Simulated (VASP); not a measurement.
# AgSbSeS (P4/mmm) in VASP: further runs, part 2 of 2

VASP 6.6.1. The steps go on from the part before.

## 5. Single point, PBEsol (strained)

Input file INCAR:

```
PREC     = Accurate       # precision mode
ENCUT    = 520            # plane-wave cutoff, eV
EDIFF    = 1E-6           # SCF threshold, eV
ISMEAR   = 0              # smearing method
SIGMA    = 0.1            # smearing width, eV
LREAL    = F              # projectors in reciprocal space
LASPH    = T              # aspherical terms in the spheres
NELM     = 60             # most SCF steps
ALGO     = Normal         # electronic algorithm
ISIF     = 2              # what is computed and relaxed
LWAVE    = F              # write WAVECAR
LCHARG   = T              # write CHGCAR
GGA      = PS             # functional
LELF     = T              # ELF
LVHAR    = T            
NBANDS   = 22             # bands
```

Input file KPOINTS:

```
regular mesh
0
Gamma
  10 10 8
```

Input file POSCAR:

```
AgSbSeS
1.0
    4.1639243797      0.0000000000      0.0000000000
    0.0000000000      4.1639243797      0.0000000000
    0.0000000000      0.0000000000      5.5694797368
Ag Sb Se S
1 1 1 1
Direct
    0.0000000000      0.0000000000      0.0000000000
    0.5000000000      0.5000000000      0.5000000000
    0.5000000000      0.5000000000      0.0000000000
    0.0000000000      0.0000000000      0.5000000000
```

Potentials or basis: VASP PAW PBE potentials, release 64 (Ag, Sb, Se, S).

Command:

```
> cat potpaw_PBE.64/Ag/POTCAR potpaw_PBE.64/Sb/POTCAR potpaw_PBE.64/Se/POTCAR potpaw_PBE.64/S/POTCAR > POTCAR
> mpirun -np 1 vasp_std > vasp.out
```

OUTCAR:

```text
PREC = Accurate
   ENCUT = 520
   EDIFF = 1E-6
   ISMEAR = 0
   LREAL = F
   LASPH = T
   NELM = 60
   ISIF = 2
   GGA = PS

 ion  position               nearest neighbor table
   1  0.000  0.000  0.000-   4 2.78   4 2.78   3 2.94   3 2.94   3 2.94   3 2.94
   2  0.500  0.500  0.500-   3 2.78   3 2.78   4 2.94   4 2.94   4 2.94   4 2.94
   3  0.500  0.500  0.000-   2 2.78   2 2.78   1 2.94   1 2.94   1 2.94   1 2.94
   4  0.000  0.000  0.500-   1 2.78   1 2.78   2 2.94   2 2.94   2 2.94   2 2.94

  LATTYP: Found a simple tetragonal cell.
 ALAT       =     4.1639243797
 C/A-ratio  =     1.3375554474

  Lattice vectors:

 A1 = (   4.1639243797,   0.0000000000,   0.0000000000)
 A2 = (   0.0000000000,   4.1639243797,   0.0000000000)
 A3 = (   0.0000000000,   0.0000000000,   5.5694797368)

Analysis of symmetry for initial positions (statically):
=====================================================================
 Subroutine PRICEL returns:
 Original cell was already a primitive cell.

 Routine SETGRP: Setting up the symmetry group for a
 simple tetragonal supercell.

 Subroutine GETGRP returns: Found 16 space group operations
 (whereof 16 operations were pure point group operations)
 out of a pool of 16 trial point group operations.

The static configuration has the point symmetry D_4h.

Analysis of symmetry for dynamics (positions and initial velocities):
=====================================================================
 Subroutine PRICEL returns:
 Original cell was already a primitive cell.

 Routine SETGRP: Setting up the symmetry group for a
 simple tetragonal supercell.

 Subroutine GETGRP returns: Found 16 space group operations
 (whereof 16 operations were pure point group operations)
 out of a pool of 16 trial point group operations.

The dynamic configuration has the point symmetry D_4h.

[... 118 lines left out ...]
   EFERMI_NEDOS =   21; number of points for ismear=-14 and -15
   IALGO  =     38    algorithm
   IMIX   =      4    mixing-type and parameters
     AMIX     =   0.40;   BMIX     =  1.00
     AMIX_MAG =   1.60;   BMIX_MAG =  1.00
  volume/ion in A,a.u.               =      24.14       162.91
  Fermi-wavevector in a.u.,A,eV,Ry     =   1.083563  2.047637 15.974713  1.174108
  Thomas-Fermi vector in A             =   2.219632
   LORBIT       =      0    0 simple, 1 ext, 2 COOP (PROOUT), +10 PAW based schemes
   GGA     = PS    functional components
   LHFCALC =     F    Hartree Fock is set to
   AEXX    =    0.0000 exact exchange contribution
   IVDW    =     0    specifies the selected vdW correction
   LEPSILON=     F    determine dielectric tensor
   LRPA    =     F    only Hartree local field effects (RPA)
 non-spin polarized calculation
 Gauss-broadening in eV      SIGMA  =   0.10
  energy-cutoff  :      520.00
  volume of cell :       96.57
 maximum number of plane-waves:      2636
 NGX is ok and might be reduce to    32
   NGX = 15   NGY = 15   NGZ = 21

 number of electron      28.0000008 magnetization

 Free energy of the ion-electron system (eV)
  ---------------------------------------------------
  ext. energy  EPLUGINS =         0.00000000
  ---------------------------------------------------
  free energy    TOTEN  =       -16.28761385 eV

  energy without entropy =      -16.28280100  energy(sigma->0) =      -16.28520743

 E-fermi :   5.1142     XC(G=0): -10.0115

 val. band max:        5.0827940390   @ k =   0.3000   0.2000   0.5000
 cond. band min:       5.1256171014   @ k =   0.3000   0.1000   0.5000
 fundamental gap:      0.0428230624
 Fermi energy:         5.1141835239

 k-point     1 :       0.0000    0.0000    0.0000
  band No.  band energies     occupation
      1      -8.7555      2.00000
      2      -7.1769      2.00000
      3      -2.3420      2.00000
      4      -0.4600      2.00000
      5       1.3415      2.00000
      6       1.3415      2.00000
[... 589 lines left out ...]
     21      12.4309      0.00000
     22      12.6338      0.00000

 [... further k-points ...]

------------------------ aborting loop because EDIFF is reached ----------------------------------------

  FORCE on cell =-STRESS in cart. coord.  units (eV):
  Direction    XX          YY          ZZ          XY          YZ          ZX
  --------------------------------------------------------------------------------------
  -------------------------------------------------------------------------------------
  Total       -4.8884116     -4.8884116     -2.5057067      0.0000000      0.0000000     -0.0000000
  in kB      -81.1069471    -81.1069471    -41.5738765      0.0000000      0.0000000     -0.0000000
  external PRESSURE =     -67.9292569 kB  Pullay stress =       0.0000000 kB

 VOLUME and BASIS-vectors are now :
 -----------------------------------------------------------------------------
  energy-cutoff  :      520.00
  volume of cell :       96.57
      direct lattice vectors                 reciprocal lattice vectors
     4.163924380  0.000000000  0.000000000     0.240158060  0.000000000  0.000000000
     0.000000000  4.163924380  0.000000000     0.000000000  0.240158060  0.000000000
     0.000000000  0.000000000  5.569479737     0.000000000  0.000000000  0.179549984

 POSITION                                       TOTAL-FORCE (eV/Angst)
 -----------------------------------------------------------------------------------
      0.00000      0.00000      0.00000         0.000000      0.000000      0.000000
      2.08196      2.08196      2.78474         0.000000      0.000000      0.000000
      2.08196      2.08196      0.00000         0.000000      0.000000      0.000000
      0.00000      0.00000      2.78474         0.000000      0.000000      0.000000
 -----------------------------------------------------------------------------------
    total drift:                                0.000000     -0.000000      0.000000

  FREE ENERGIE OF THE ION-ELECTRON SYSTEM (eV)
  ---------------------------------------------------
  free  energy   TOTEN  =       -16.2876138532 eV

  energy  without entropy=      -16.2828010043  energy(sigma->0) =      -16.28520743
```

stdout:

```text
POSCAR found type information on POSCAR AgSbSeS
 POSCAR found :  4 types and       4 ions
 scaLAPACK will be used
 -----------------------------------------------------------------------------
|                                                                             |
|                                                                             |
|     You enforced a specific xc type in the INCAR file but a different       |
|     I HOPE YOU KNOW WHAT YOU ARE DOING!                                     |
|                                                                             |
 -----------------------------------------------------------------------------

 LDA part: xc-table for (Slater+PW92), standard interpolation
 POSCAR, INCAR and KPOINTS ok, starting setup
 FFT: planning ... GRIDC
 FFT: planning ... GRID_SOFT
 FFT: planning ... GRID
 WAVECAR not read
 entering main loop
```

Wall time 90 s (1 thread of Intel Xeon Platinum 8488C (Sapphire Rapids), shared host); peak memory 0.39 GiB.

What came out:

```yaml
Free_energy: -16.2876 eV
Pressure: -6.8 GPa
Band_gap_on_the_k_mesh: zero (bands 14 and 15 overlap by 0.34 eV)
```

Stress tensor (GPa, compression positive):
```
-8.11  0.00  0.00
 0.00 -8.11  0.00
 0.00  0.00 -4.16
```

Caveat: the cell differs from its parent crystal (strained); the cell stands under tension; the PAW data sets were made with another functional, which shifts forces and pressure a little; spin-orbit coupling is left out, which moves the levels of the heavy elements.

## 6. The runs side by side

| cell | gap on the mesh (eV) | pressure (GPa) |
| --- | --- | --- |
| a = 3.807, b = 3.807, c = 5.655 Å, 4 atoms | none | 3.9 |
| a = 3.882, b = 3.882, c = 5.504 Å, 4 atoms | none | 2.4 |
| a = 3.848, b = 3.848, c = 5.715 Å, 4 atoms | none | 1.0 |
| a = 4.164, b = 4.164, c = 5.569 Å, 4 atoms | none | -6.8 |

Alike in all rows: task single point; level PBEsol; potentials or basis VASP PAW PBE potentials, release 64 (Ag, Sb, Se, S); no spin polarisation; k mesh 10 × 10 × 8; cutoff (eV) 520; smearing gaussian 0.1 eV.

Caveats: the PAW data sets were made with another functional, which shifts forces and pressure a little; spin-orbit coupling is left out, which moves the levels of the heavy elements; the cell stands under pressure (at least some runs); the cell stands under tension (at least some runs).

Total energies depend on the potentials used, so only differences within one code and one set of settings carry meaning.
